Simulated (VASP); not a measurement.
# HfO2: convergence with the SCF solver and speed settings, part 4 of 4

How sensitive are energy, pressure and forces of HfO2 to the SCF solver and speed settings? The series runs use PBE. The start is a cell from a database of measured crystal structures.

VASP 6.6.1; PBE; plane waves and PAW (Hf_pv, O).

Still holding for the runs below: Spin-orbit coupling is off here; with elements this heavy it splits and shifts levels by tenths of an eV or more.

So far. Step 17 (Speed settings: LREAL = Auto): Against the first of the series the energy moves by -0.37 meV an atom while the pressure stays within 0.01 GPa, after 16 cycles in 41 s. Step 18 (Speed settings: NSIM = 1): Against the first of the series the energy stays within 0.01 meV an atom and the pressure within 0.01 GPa, after 16 cycles in 24 s.

## Step 19: Speed settings: NSIM = 8

The input, INCAR:

```
SYSTEM = HfO2
PREC = Accurate
ENCUT = 520
EDIFF = 1E-06
NELM = 100
ISMEAR = -1
SIGMA = 0.05
LREAL = .FALSE.
ALGO = Normal
GGA = PE
NBANDS = 56
LASPH = .TRUE.
LORBIT = 11
LWAVE = .FALSE.
LCHARG = .FALSE.
KPAR = 8
ISIF = 2
NSIM = 8
```

The input, POSCAR:

```
HfO2
1.0
    5.1180000000      0.0000000000      0.0000000000
    0.0000000000      5.1857000000      0.0000000000
   -0.8586630598      0.0000000000      5.2138671406
Hf O
4 8
Direct
    0.2755000000      0.0397000000      0.2080000000
    0.7245000000      0.5397000000      0.2920000000
    0.7245000000      0.9603000000      0.7920000000
    0.2755000000      0.4603000000      0.7080000000
    0.4487000000      0.7581000000      0.4801000000
    0.5513000000      0.2581000000      0.0199000000
    0.5513000000      0.2419000000      0.5199000000
    0.4487000000      0.7419000000      0.9801000000
    0.0742000000      0.3316000000      0.3467000000
    0.9258000000      0.8316000000      0.1533000000
    0.9258000000      0.6684000000      0.6533000000
    0.0742000000      0.1684000000      0.8467000000
```

The input, KPOINTS:

```
Automatic mesh
0
Gamma
5 5 5
0 0 0
```

Potentials, in the order of the species: Hf_pv and O (PBE family, release 64).

Started as:

```console
$ mpirun -np 8 vasp_std
```

The log of the run:

```text
[... set-up lines as in an earlier step ...]
 entering main loop
       N       E                     dE             d eps       ncg     rms          rms(c)
DAV:   1     0.515621140858E+03    0.51562E+03   -0.51323E+04  4368   0.157E+03
DAV:   2    -0.117515280807E+03   -0.63314E+03   -0.61768E+03  5824   0.383E+02
DAV:   3    -0.143544299621E+03   -0.26029E+02   -0.25959E+02  5200   0.730E+01
DAV:   4    -0.143805259822E+03   -0.26096E+00   -0.26079E+00  6032   0.811E+00
[...]
DAV:  14    -0.122028605766E+03   -0.49242E-05   -0.17548E-05  5424   0.206E-02    0.233E-02
DAV:  15    -0.122028606946E+03   -0.11801E-05   -0.13700E-06  3760   0.575E-03    0.143E-02
DAV:  16    -0.122028606578E+03    0.36795E-06   -0.27266E-07  3136   0.266E-03
   1 F= -.12202861E+03 E0= -.12202861E+03  d E =-.133240E-10
```

The job ended after 28 s (8 MPI ranks of Intel Xeon 6975P-C (Granite Rapids), shared host; peak memory 3.4 GiB).

From OUTCAR (step 19):

```text
  Total        2.3317367      1.7081668      2.8476497      0.0000000      0.0000000      0.2307539
  in kB       26.9974320     19.7775835     32.9708020      0.0000000      0.0000000      2.6717263
  external PRESSURE =      26.5819392 kB  Pullay stress =       0.0000000 kB

 POSITION                                       TOTAL-FORCE (eV/Angst)
 -----------------------------------------------------------------------------------
      1.23141      0.20587      1.08448         0.159386      0.017554      0.030342
      3.45726      2.79872      1.52245        -0.159386      0.017554     -0.030342
      3.02793      4.97983      4.12938        -0.159386     -0.017554     -0.030342
      0.80208      2.38698      3.69142         0.159386     -0.017554      0.030342
      1.88420      3.93128      2.50318        -0.114133     -0.031538     -0.078738
      2.80447      1.33843      0.10376         0.114133     -0.031538      0.078738
      2.37513      1.25442      2.71069         0.114133      0.031538      0.078738
      1.45487      3.84727      5.11011        -0.114133      0.031538     -0.078738
      0.08206      1.71958      1.80765        -0.403978      0.180231     -0.117906
      4.60661      4.31243      0.79929         0.403978      0.180231      0.117906
      4.17728      3.46612      3.40622         0.403978     -0.180231      0.117906
     -0.34727      0.87327      4.41458        -0.403978     -0.180231     -0.117906
 -----------------------------------------------------------------------------------
    total drift:                                0.000000     -0.000000      0.000000

  FREE ENERGIE OF THE ION-ELECTRON SYSTEM (eV)
  ---------------------------------------------------
  free  energy   TOTEN  =      -122.0286065778 eV

  energy  without entropy=     -122.0286065778  energy(sigma->0) =     -122.02860658

[... 2 parts as in an earlier step ...]

[... 1 further part left out ...]
[key lines of the parts left out:]
E-fermi :   4.2173
```

Against the first of the series the energy stays within 0.01 meV an atom and the pressure within 0.01 GPa, after 16 cycles in 28 s.

## Step 20: Speed settings: ALGO = Fast

INCAR: that of step 19 with these lines changed.

```diff
@@ -8,3 +8,3 @@
 LREAL = .FALSE.
-ALGO = Normal
+ALGO = Fast
 GGA = PE
@@ -17,2 +17 @@
 ISIF = 2
-NSIM = 8
```

POSCAR is that of step 19.

KPOINTS is that of step 19.

Started as:

```console
$ mpirun -np 8 vasp_std
```

The log of the run:

```text
[... set-up lines as in an earlier step ...]
 entering main loop
       N       E                     dE             d eps       ncg     rms          rms(c)
[... 18 cycles as in an earlier step ...]
   1 F= -.12202861E+03 E0= -.12202861E+03  d E =-.222053E-10
```

Wall time 29 s (8 MPI ranks); peak memory 3.2 GiB; 3.7 min of CPU time.

Parts of OUTCAR (step 20):

```text
[... 6 parts as in an earlier step ...]

[... 1 further part left out ...]
[key lines of the parts left out:]
E-fermi :   4.1908
```

Against the first of the series the energy stays within 0.01 meV an atom and the pressure within 0.01 GPa, after 18 cycles in 29 s.

## Step 21: Speed settings: ISYM = 0

INCAR: that of step 20 with these lines changed.

```diff
@@ -8,3 +8,3 @@
 LREAL = .FALSE.
-ALGO = Fast
+ALGO = Normal
 GGA = PE
@@ -17 +17,2 @@
 ISIF = 2
+ISYM = 0
```

POSCAR is that of step 20.

KPOINTS is that of step 20.

Started as:

```console
$ mpirun -np 8 vasp_std
```

The log of the run:

```text
[... set-up lines as in an earlier step ...]
 entering main loop
       N       E                     dE             d eps       ncg     rms          rms(c)
DAV:   1     0.572179891531E+03    0.57218E+03   -0.50331E+04  7056   0.157E+03
DAV:   2    -0.108505701185E+03   -0.68069E+03   -0.66065E+03  8888   0.408E+02
DAV:   3    -0.143325695885E+03   -0.34820E+02   -0.34678E+02  8176   0.844E+01
DAV:   4    -0.143800374034E+03   -0.47468E+00   -0.47380E+00  8920   0.107E+01
[...]
DAV:  14    -0.122028605115E+03   -0.43874E-05   -0.17318E-05  9016   0.210E-02    0.470E-02
DAV:  15    -0.122028606936E+03   -0.18207E-05   -0.24323E-06  6752   0.729E-03    0.104E-02
DAV:  16    -0.122028606641E+03    0.29442E-06   -0.20273E-07  5016   0.230E-03
   1 F= -.12202861E+03 E0= -.12202861E+03  d E =-.649360E-10
```

Run time: 41 s. Hardware: 8 MPI ranks; peak memory 3.9 GiB.

Parts of OUTCAR (step 21):

```text
  Total        2.3327500      1.7096189      2.8490581     -0.0000214      0.0000085      0.2306330
  in kB       27.0091644     19.7943958     32.9871094     -0.0002475      0.0000986      2.6703271
  external PRESSURE =      26.5968899 kB  Pullay stress =       0.0000000 kB

 POSITION                                       TOTAL-FORCE (eV/Angst)
 -----------------------------------------------------------------------------------
      1.23141      0.20587      1.08448         0.159403      0.017551      0.030342
      3.45726      2.79872      1.52245        -0.159403      0.017552     -0.030342
      3.02793      4.97983      4.12938        -0.159402     -0.017551     -0.030342
      0.80208      2.38698      3.69142         0.159403     -0.017552      0.030342
      1.88420      3.93128      2.50318        -0.114115     -0.031566     -0.078732
      2.80447      1.33843      0.10376         0.114114     -0.031568      0.078731
      2.37513      1.25442      2.71069         0.114115      0.031566      0.078733
      1.45487      3.84727      5.11011        -0.114114      0.031567     -0.078732
      0.08206      1.71958      1.80765        -0.403972      0.180238     -0.117868
      4.60661      4.31243      0.79929         0.403972      0.180238      0.117867
      4.17728      3.46612      3.40622         0.403972     -0.180238      0.117868
     -0.34727      0.87327      4.41458        -0.403972     -0.180238     -0.117867
 -----------------------------------------------------------------------------------
    total drift:                                0.000001     -0.000000      0.000001

  energy  without entropy=     -122.0286066411  energy(sigma->0) =     -122.02860664

[... 2 parts as in an earlier step ...]

[... 2 further parts left out ...]
[key lines of the parts left out:]
E-fermi :   4.1346
```

Against the first of the series the energy stays within 0.01 meV an atom and the pressure within 0.01 GPa, after 16 cycles in 41 s.

## Step 22: Speed settings: PREC = Normal

INCAR: that of step 21 with these lines changed.

```diff
@@ -1,3 +1,3 @@
 SYSTEM = HfO2
-PREC = Accurate
+PREC = Normal
 ENCUT = 520
@@ -17,2 +17 @@
 ISIF = 2
-ISYM = 0
```

POSCAR is that of step 21.

KPOINTS is that of step 21.

Started as:

```console
$ mpirun -np 8 vasp_std
```

The log of the run:

```text
[... set-up lines as in an earlier step ...]
 entering main loop
       N       E                     dE             d eps       ncg     rms          rms(c)
DAV:   1     0.572091288533E+03    0.57209E+03   -0.50326E+04  4368   0.157E+03
DAV:   2    -0.108349424078E+03   -0.68044E+03   -0.65918E+03  5544   0.408E+02
DAV:   3    -0.143324614073E+03   -0.34975E+02   -0.34826E+02  5064   0.845E+01
DAV:   4    -0.143800499844E+03   -0.47589E+00   -0.47504E+00  5504   0.107E+01
[...]
DAV:  14    -0.122028891548E+03   -0.43807E-05   -0.17054E-05  5544   0.209E-02    0.472E-02
DAV:  15    -0.122028893362E+03   -0.18133E-05   -0.24119E-06  4224   0.726E-03    0.104E-02
DAV:  16    -0.122028893070E+03    0.29129E-06   -0.20311E-07  3096   0.231E-03
   1 F= -.12202889E+03 E0= -.12202889E+03  d E =-.114713E-10
```

Run time: 18 s. Hardware: 8 MPI ranks; peak memory 2.6 GiB.

From OUTCAR (step 22):

```text
  Total        2.3338354      1.7090913      2.8501318      0.0000000      0.0000000      0.2302435
  in kB       27.0217311     19.7882876     32.9995412      0.0000000      0.0000000      2.6658176
  external PRESSURE =      26.6031867 kB  Pullay stress =       0.0000000 kB

 POSITION                                       TOTAL-FORCE (eV/Angst)
 -----------------------------------------------------------------------------------
      1.23141      0.20587      1.08448         0.159362      0.017634      0.030301
      3.45726      2.79872      1.52245        -0.159362      0.017634     -0.030301
      3.02793      4.97983      4.12938        -0.159362     -0.017634     -0.030301
      0.80208      2.38698      3.69142         0.159362     -0.017634      0.030301
      1.88420      3.93128      2.50318        -0.114428     -0.031806     -0.077405
      2.80447      1.33843      0.10376         0.114428     -0.031806      0.077405
      2.37513      1.25442      2.71069         0.114428      0.031806      0.077405
      1.45487      3.84727      5.11011        -0.114428      0.031806     -0.077405
      0.08206      1.71958      1.80765        -0.404251      0.180964     -0.117086
      4.60661      4.31243      0.79929         0.404251      0.180964      0.117086
      4.17728      3.46612      3.40622         0.404251     -0.180964      0.117086
     -0.34727      0.87327      4.41458        -0.404251     -0.180964     -0.117086
 -----------------------------------------------------------------------------------
    total drift:                                0.000000     -0.000000      0.000000

  FREE ENERGIE OF THE ION-ELECTRON SYSTEM (eV)
  ---------------------------------------------------
  free  energy   TOTEN  =      -122.0288930703 eV

  energy  without entropy=     -122.0288930703  energy(sigma->0) =     -122.02889307

[... 2 parts as in an earlier step ...]

[... 1 further part left out ...]
[key lines of the parts left out:]
E-fermi :   4.2250
```

Against the first of the series the energy moves by -0.02 meV an atom while the pressure stays within 0.01 GPa, after 16 cycles in 18 s.

## Step 23: Speed settings: LPLANE off

INCAR: that of step 22 with these lines changed.

```diff
@@ -1,3 +1,3 @@
 SYSTEM = HfO2
-PREC = Normal
+PREC = Accurate
 ENCUT = 520
@@ -17 +17,2 @@
 ISIF = 2
+LPLANE = .FALSE.
```

POSCAR is that of step 22.

KPOINTS is that of step 22.

Started as:

```console
$ mpirun -np 8 vasp_std
```

The log of the run:

```text
[... set-up lines as in an earlier step ...]
 entering main loop
       N       E                     dE             d eps       ncg     rms          rms(c)
[... 16 cycles as in an earlier step ...]
   1 F= -.12202861E+03 E0= -.12202861E+03  d E =-.114718E-10
```

The job ended after 27 s (8 MPI ranks; peak memory 3.2 GiB; 3.4 min of CPU time).

OUTCAR, selected parts (step 23):

```text
[... 6 parts as in an earlier step ...]

[... 1 further part left out ...]
[key lines of the parts left out:]
E-fermi :   4.2251
```

Against the first of the series the energy stays within 0.01 meV an atom and the pressure within 0.01 GPa, after 16 cycles in 27 s.

## Step 24: The speed settings series as a table

This step: convergence of PBE results with the speed; plane waves and PAW (VASP 6.6.1).

This step runs nothing: it gathers the runs above.

Differences are taken from the run with PREC = Normal. Results of the series, by row:

```csv
setting,status,energy less the reference (meV/atom),pressure (GPa),largest force difference (meV/Å),gap (eV),SCF cycles,wall time (s)
"KPAR = 1, NCORE = 1",converged,0.02387,2.66,1.327,4.165,16,28
"KPAR = 1, NCORE = 2",converged,0.02387,2.66,1.327,4.165,16,28
"KPAR = 1, NCORE = 8",converged,0.02387,2.66,1.327,4.165,16,30
"KPAR = 2, NCORE = 1",converged,0.02387,2.66,1.327,4.165,16,25
"KPAR = 2, NCORE = 4",converged,0.02387,2.66,1.327,4.165,16,24
"KPAR = 8, NCORE = 1",converged,0.02387,2.66,1.327,4.165,16,29
LREAL = Auto,converged,-0.3424,2.656,3.414,4.165,16,41
NSIM = 1,converged,0.02387,2.661,1.329,4.165,16,24
NSIM = 8,converged,0.02387,2.658,1.333,4.165,16,28
ALGO = Fast,converged,0.02388,2.664,1.327,4.165,18,29
ISYM = 0,converged,0.02387,2.66,1.328,4.165,16,41
PREC = Normal,converged,0,2.66,0,4.165,16,17.6
LPLANE = .FALSE.,converged,0.02387,2.66,1.327,4.165,16,27
```

## Step 25: Results

* fewest SCF cycles: ALGO = Normal (16)
* most SCF cycles among converged runs: IMIX = 1, AMIX = 0.2 (41)
* spread of the pressure over the SCF solver: 0.0150 GPa
* spread of the energy over the SCF solver: 2.5e-4 meV/atom
* fastest of the speed settings: PREC = Normal (18 s)
* slowest of the speed settings: LREAL = Auto (41 s)
* spread of the pressure over the speed settings: 0.00811 GPa
* spread of the energy over the speed settings: 0.366 meV/atom

What this shows: All SCF solvers that converged agree within 0.05 meV an atom. No setting beats the 35 s of ALGO = Normal by a fifth or more; the slowest converged run is IMIX = 1, AMIX = 0.2, at 63 s. On a shared host such times are rough. Among the speed settings, LREAL = Auto moves the energy most against PREC = Normal (-0.3 meV an atom, 3.4 meV/Å in forces). No setting beats the 18 s of PREC = Normal by a fifth or more; the slowest converged run is LREAL = Auto, at 41 s. On a shared host such times are rough.

[Lines on the potential files, build, host, timing and source positions are cut from VASP's logs without a mark.]

[Logs are printed without paths, hosts, clocks, repeated set-up lines and the standing remarks that a program may print on its own settings, such as how far it seeks lower states.]

[Hosts, paths, dates, database ids (printed as entryN), source tags and the programs' standing remarks are cut or masked in the printed files.]

[A measured line is paired with the nearest computed mode of its activity, which favours agreement.]

[In band tables of VASP the shares of atoms and orbitals are scaled to a sum of 1 inside the atoms' spheres.]
